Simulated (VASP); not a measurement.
# BaSr3 (Fm-3m) in VASP: single point with PBEsol+D3(BJ)

Aim: the single point of BaSr3 with PBEsol+D3(BJ).

Everything below comes from runs of VASP 6.6.1. Logs are shortened: lines on timing, memory, paths and dates and some standing lists are left out, and cuts for length are marked.

## 1. The cell of the first run

Symmetry: Fm-3m, No. 225, cubic system. The conventional cell has a = 9.750 Å, b = 9.750 Å, c = 9.750 Å, α = 90.00°, β = 90.00°, γ = 90.00°. Within 5.5 Å of Ba (site symmetry m-3m) lie 14 Sr at 4.22 to 4.88 Å. Within 5.5 Å of Sr (site symmetry -43m) lie 4 Ba at 4.22 Å and 10 Sr at 4.22 to 4.88 Å. Sr (site symmetry m-3m) has 8 Sr at 4.22 Å and 6 Ba at 4.88 Å within 5.5 Å.

## 2. Single point, PBEsol+D3(BJ)

File INCAR:

```
  PREC = Accurate
  ENCUT = 500
  EDIFF = 1E-6
  ISMEAR = -1
  SIGMA = 0.15
  LREAL = False
  LASPH = True
  NELM = 120
  ALGO = Normal
  ISIF = 2
  LWAVE = False
  LCHARG = True
  GGA = PS
  IVDW = 12
  LELF = True
  LVHAR = True
  NBANDS = 28
  GGA_COMPAT = False
```

File KPOINTS:

```
regular mesh
0
Gamma
  3 3 3
```

File POSCAR:

```
BaSr3
1.0
    0.0000000000      4.8750290000      4.8750290000
    4.8750290000      0.0000000000      4.8750290000
    4.8750290000      4.8750290000      0.0000000000
Ba Sr
1 3
Direct
    0.0000000000      0.0000000000      0.0000000000
    0.2500000000      0.2500000000      0.2500000000
    0.7500000000      0.7500000000      0.7500000000
    0.5000000000      0.5000000000      0.5000000000
```

Potentials or basis: VASP PAW PBE potentials, release 64 (Ba_sv, Sr_sv).

The run is started by

```sh
$ cat potpaw_PBE.64/Ba_sv/POTCAR potpaw_PBE.64/Sr_sv/POTCAR > POTCAR
$ mpirun -np 1 vasp_std > vasp.out
```

OUTCAR:

```text
PREC = Accurate
   ENCUT = 500
   EDIFF = 1E-6
   ISMEAR = -1
   LREAL = False
   LASPH = True
   NELM = 120
   ISIF = 2
   GGA = PS
   IVDW = 12
 IVDW          = 12

 ion  position               nearest neighbor table
   1  0.000  0.000  0.000-   3 4.22   3 4.22   3 4.22   2 4.22   3 4.22   2 4.22   2 4.22   2 4.22
                             4 4.88   4 4.88   4 4.88   4 4.88   4 4.88   4 4.88
   2  0.250  0.250  0.250-   1 4.22   1 4.22   1 4.22   1 4.22   4 4.22   4 4.22   4 4.22   4 4.22
                             3 4.88   3 4.88   3 4.88   3 4.88   3 4.88   3 4.88
   3  0.750  0.750  0.750-   4 4.22   4 4.22   4 4.22   1 4.22   4 4.22   1 4.22   1 4.22   1 4.22
                             2 4.88   2 4.88   2 4.88   2 4.88   2 4.88   2 4.88
   4  0.500  0.500  0.500-   2 4.22   2 4.22   2 4.22   2 4.22   3 4.22   3 4.22   3 4.22   3 4.22
                             1 4.88   1 4.88   1 4.88   1 4.88   1 4.88   1 4.88

  LATTYP: Found a face centered cubic cell.
 ALAT       =     9.7500580000

  Lattice vectors:

 A1 = (   0.0000000000,   4.8750290000,   4.8750290000)
 A2 = (   4.8750290000,   0.0000000000,   4.8750290000)
 A3 = (   4.8750290000,   4.8750290000,   0.0000000000)

Analysis of symmetry for initial positions (statically):
=====================================================================
 Subroutine PRICEL returns:
 Original cell was already a primitive cell.

 Routine SETGRP: Setting up the symmetry group for a
 face centered cubic supercell.

 Subroutine GETGRP returns: Found 48 space group operations
 (whereof 48 operations were pure point group operations)
 out of a pool of 48 trial point group operations.

The static configuration has the point symmetry O_h .

Analysis of symmetry for dynamics (positions and initial velocities):
=====================================================================
 Subroutine PRICEL returns:
 Original cell was already a primitive cell.

 Routine SETGRP: Setting up the symmetry group for a
 face centered cubic supercell.

 Subroutine GETGRP returns: Found 48 space group operations
 (whereof 48 operations were pure point group operations)
 out of a pool of 48 trial point group operations.

The dynamic configuration has the point symmetry O_h .

 Subroutine INISYM returns: Found 48 space group operations
 (whereof 48 operations are pure point group operations),
 and found     1 'primitive' translations

----------------------------------------------------------------------------------------

                                     Primitive cell

  volume of cell :     231.7190

  direct lattice vectors                    reciprocal lattice vectors
     0.000000000  4.875029000  4.875029000    -0.102563492  0.102563492  0.102563492
     4.875029000  0.000000000  4.875029000     0.102563492 -0.102563492  0.102563492
     4.875029000  4.875029000  0.000000000     0.102563492  0.102563492 -0.102563492

  length of vectors
     6.894332129  6.894332129  6.894332129     0.177645180  0.177645180  0.177645180

  position of ions in fractional coordinates (direct lattice)
     0.000000000  0.000000000  0.000000000
     0.250000000  0.250000000  0.250000000
     0.750000000  0.750000000  0.750000000
     0.500000000  0.500000000  0.500000000

  ion indices of the primitive-cell ions
   primitive index   ion index
                 1           1
                 2           2
                 3           3
                 4           4

----------------------------------------------------------------------------------------

 KPOINTS: regular mesh

Automatic generation of k-mesh.
 Grid dimensions read from file:
 generate k-points for:    3    3    3

 Generating k-lattice:

  Cartesian coordinates                     Fractional coordinates (reciprocal lattice)
    -0.034187831  0.034187831  0.034187831     0.333333333  0.000000000  0.000000000
     0.034187831 -0.034187831  0.034187831     0.000000000  0.333333333  0.000000000
     0.034187831  0.034187831 -0.034187831     0.000000000  0.000000000  0.333333333

  Length of vectors
     0.059215060  0.059215060  0.059215060

  Shift w.r.t. Gamma in fractional coordinates (k-lattice)
     0.000000000  0.000000000  0.000000000

 Subroutine IBZKPT returns following result:
 ===========================================

 Found      4 irreducible k-points:

 Following reciprocal coordinates:
            Coordinates               Weight
  0.000000  0.000000  0.000000      1.000000
  0.333333  0.000000  0.000000      8.000000
  0.333333  0.333333  0.000000      6.000000
 -0.333333  0.333333  0.000000     12.000000
   k-points           NKPTS =      4   k-points in BZ     NKDIM =      4   number of bands    NBANDS=     28
   number of dos      NEDOS =    301   number of ions     NIONS =      4
   total plane-waves  NPLWV = 125000
   dimension x,y,z NGX =    50 NGY =   50 NGZ =   50
   dimension x,y,z NGXF=   100 NGYF=  100 NGZF=  100
   ions per type =               1   3
   NGX,Y,Z   is equivalent  to a cutoff of  12.06, 12.06, 12.06 a.u.
   NGXF,Y,Z  is equivalent  to a cutoff of  24.11, 24.11, 24.11 a.u.
 SYSTEM =  unknown system
   PREC   = accura    normal or accurate (medium, high low for compatibility)
   ISTART =      0    job   : 0-new  1-cont  2-samecut
   ICHARG =      2    charge: 1-file 2-atom 10-const
   ISPIN  =      1    spin polarized calculation?
   LNONCOLLINEAR =      F non collinear calculations
   LSORBIT =      F    spin-orbit coupling
   LASPH  =      T    aspherical Exc in radial PAW
   ENCUT  =  500.0 eV  36.75 Ry    6.06 a.u.  12.57 12.57 12.57*2*pi/ulx,y,z
   NELM   =    120;   NELMIN=  2; NELMDL= -5     # of ELM steps
   EDIFF  = 0.1E-05   stopping-criterion for ELM
   LREAL  =      F    real-space projection
[... 7 lines left out ...]
   TEBEG  =    0.0;   TEEND  =   0.0 temperature during run
   PSTRESS=    0.0 pullay stress
   NELECT =      40.0000    total number of electrons
   NUPDOWN=      -1.0000    fix difference up-down
   EMIN   =  10.00;   EMAX   =-10.00  energy-range for DOS
   EFERMI =   0.00;   METHOD = LEGACY
   ISMEAR =    -1;   SIGMA  =   0.15  broadening in eV -4-tet -1-fermi 0-gaus
   EFERMI_NEDOS =   21; number of points for ismear=-14 and -15
   IALGO  =     38    algorithm
   IMIX   =      4    mixing-type and parameters
     AMIX     =   0.40;   BMIX     =  1.00
     AMIX_MAG =   1.60;   BMIX_MAG =  1.00
  volume/ion in A,a.u.               =      57.93       390.93
  Fermi-wavevector in a.u.,A,eV,Ry     =   0.911537  1.722555 11.305076  0.830900
  Thomas-Fermi vector in A             =   2.035828
   LORBIT       =      0    0 simple, 1 ext, 2 COOP (PROOUT), +10 PAW based schemes
   GGA     = PS    functional components
   LHFCALC =     F    Hartree Fock is set to
   AEXX    =    0.0000 exact exchange contribution
   IVDW    =    12    specifies the selected vdW correction
   LEPSILON=     F    determine dielectric tensor
   LRPA    =     F    only Hartree local field effects (RPA)
 non-spin polarized calculation
  energy-cutoff  :      500.00
  volume of cell :      231.72
 maximum number of plane-waves:      5961
 NGX is ok and might be reduce to    50
   NGX = 25   NGY = 25   NGZ = 25

 number of electron      40.0000002 magnetization

 Free energy of the ion-electron system (eV)
  ---------------------------------------------------
  ext. energy  EPLUGINS =         0.00000000
  ---------------------------------------------------
  free energy    TOTEN  =        -7.80467672 eV

  energy without entropy =       -7.34416889  energy(sigma->0) =       -7.57442281

 E-fermi :   1.4542     XC(G=0):  -7.3986

 val. band max:        1.3934809576   @ k =   0.3333   0.0000   0.0000
 cond. band min:       1.5996159157   @ k =   0.0000   0.0000   0.0000
 fundamental gap:      0.2061349581
 Fermi energy:         1.4542118288

 k-point     1 :       0.0000    0.0000    0.0000
  band No.  band energies     occupation
      1     -35.1203      2.00000
      2     -35.1145      2.00000
      3     -35.1013      2.00000
      4     -27.3415      2.00000
      5     -17.1420      2.00000
      6     -17.1420      2.00000
[... 20 lines left out ...]
     27       3.6727      0.00000
     28       3.6728      0.00000

 k-point     2 :       0.3333    0.0000    0.0000
  band No.  band energies     occupation
      1     -35.1179      2.00000
      2     -35.1150      2.00000
      3     -35.1031      2.00000
      4     -27.3416      2.00000
      5     -17.1532      2.00000
      6     -17.1532      2.00000
[... 20 lines left out ...]
     27       3.0946      0.00004
     28       3.0946      0.00004

 k-point     3 :       0.3333    0.3333    0.0000
  band No.  band energies     occupation
      1     -35.1172      2.00000
      2     -35.1150      2.00000
      3     -35.1039      2.00000
      4     -27.3416      2.00000
      5     -17.1670      2.00000
      6     -17.1670      2.00000
[... 20 lines left out ...]
     27       3.4255      0.00000
     28       3.5170      0.00000

 k-point     4 :      -0.3333    0.3333    0.0000
  band No.  band energies     occupation
      1     -35.1158      2.00000
      2     -35.1155      2.00000
      3     -35.1047      2.00000
      4     -27.3416      2.00000
      5     -17.1650      2.00000
      6     -17.1611      2.00000
[... 20 lines left out ...]
     27       2.7947      0.00026
     28       2.9759      0.00008

------------------------ aborting loop because EDIFF is reached ----------------------------------------

 Edisp (eV)   -0.91346

 E8    (eV) :    -0.7028

  FORCE on cell =-STRESS in cart. coord.  units (eV):
  Direction    XX          YY          ZZ          XY          YZ          ZX
  --------------------------------------------------------------------------------------
  -------------------------------------------------------------------------------------
  Total      -2.26798    -2.26798    -2.26798    -0.00000    -0.00000     0.00000
  in kB     -15.68155   -15.68155   -15.68155    -0.00000    -0.00000     0.00000
  external pressure =      -15.68 kB  Pullay stress =        0.00 kB

 VOLUME and BASIS-vectors are now :
 -----------------------------------------------------------------------------
  energy-cutoff  :      500.00
  volume of cell :      231.72
      direct lattice vectors                 reciprocal lattice vectors
     0.000000000  4.875029000  4.875029000    -0.102563492  0.102563492  0.102563492
     4.875029000  0.000000000  4.875029000     0.102563492 -0.102563492  0.102563492
     4.875029000  4.875029000  0.000000000     0.102563492  0.102563492 -0.102563492

 POSITION                                       TOTAL-FORCE (eV/Angst)
 -----------------------------------------------------------------------------------
      0.00000      0.00000      0.00000         0.000000     -0.000000      0.000000
      2.43751      2.43751      2.43751        -0.000000     -0.000000     -0.000000
      7.31254      7.31254      7.31254         0.000000      0.000000      0.000000
      4.87503      4.87503      4.87503         0.000000     -0.000000      0.000000
 -----------------------------------------------------------------------------------
    total drift:                               -0.000000     -0.000000     -0.000000

  FREE ENERGIE OF THE ION-ELECTRON SYSTEM (eV)
  ---------------------------------------------------
  free  energy   TOTEN  =        -8.7181376964 eV

  energy  without entropy=       -8.2576298706  energy(sigma->0) =       -8.48788378
```

Run time: 29 s. Hardware: 1 thread of Intel Xeon Platinum 8375C at 2.90GHz (Ice Lake), shared host; peak memory 0.33 GiB.

What came out:

```
Free energy                : -8.7181 eV
Pressure                   : -1.6 GPa
Band gap on the k mesh     : zero (filled and empty bands touch)
Dispersion energy per atom : -0.228 eV
```

Caveat: the k points lie up to 0.37 Å⁻¹ apart; three body term missing; the PAW data sets were made with another functional, which shifts forces and pressure a little; spin-orbit coupling is left out, which moves the levels of the heavy elements.

The gap in the log of VASP goes by the Fermi energy; the results here count the filled bands.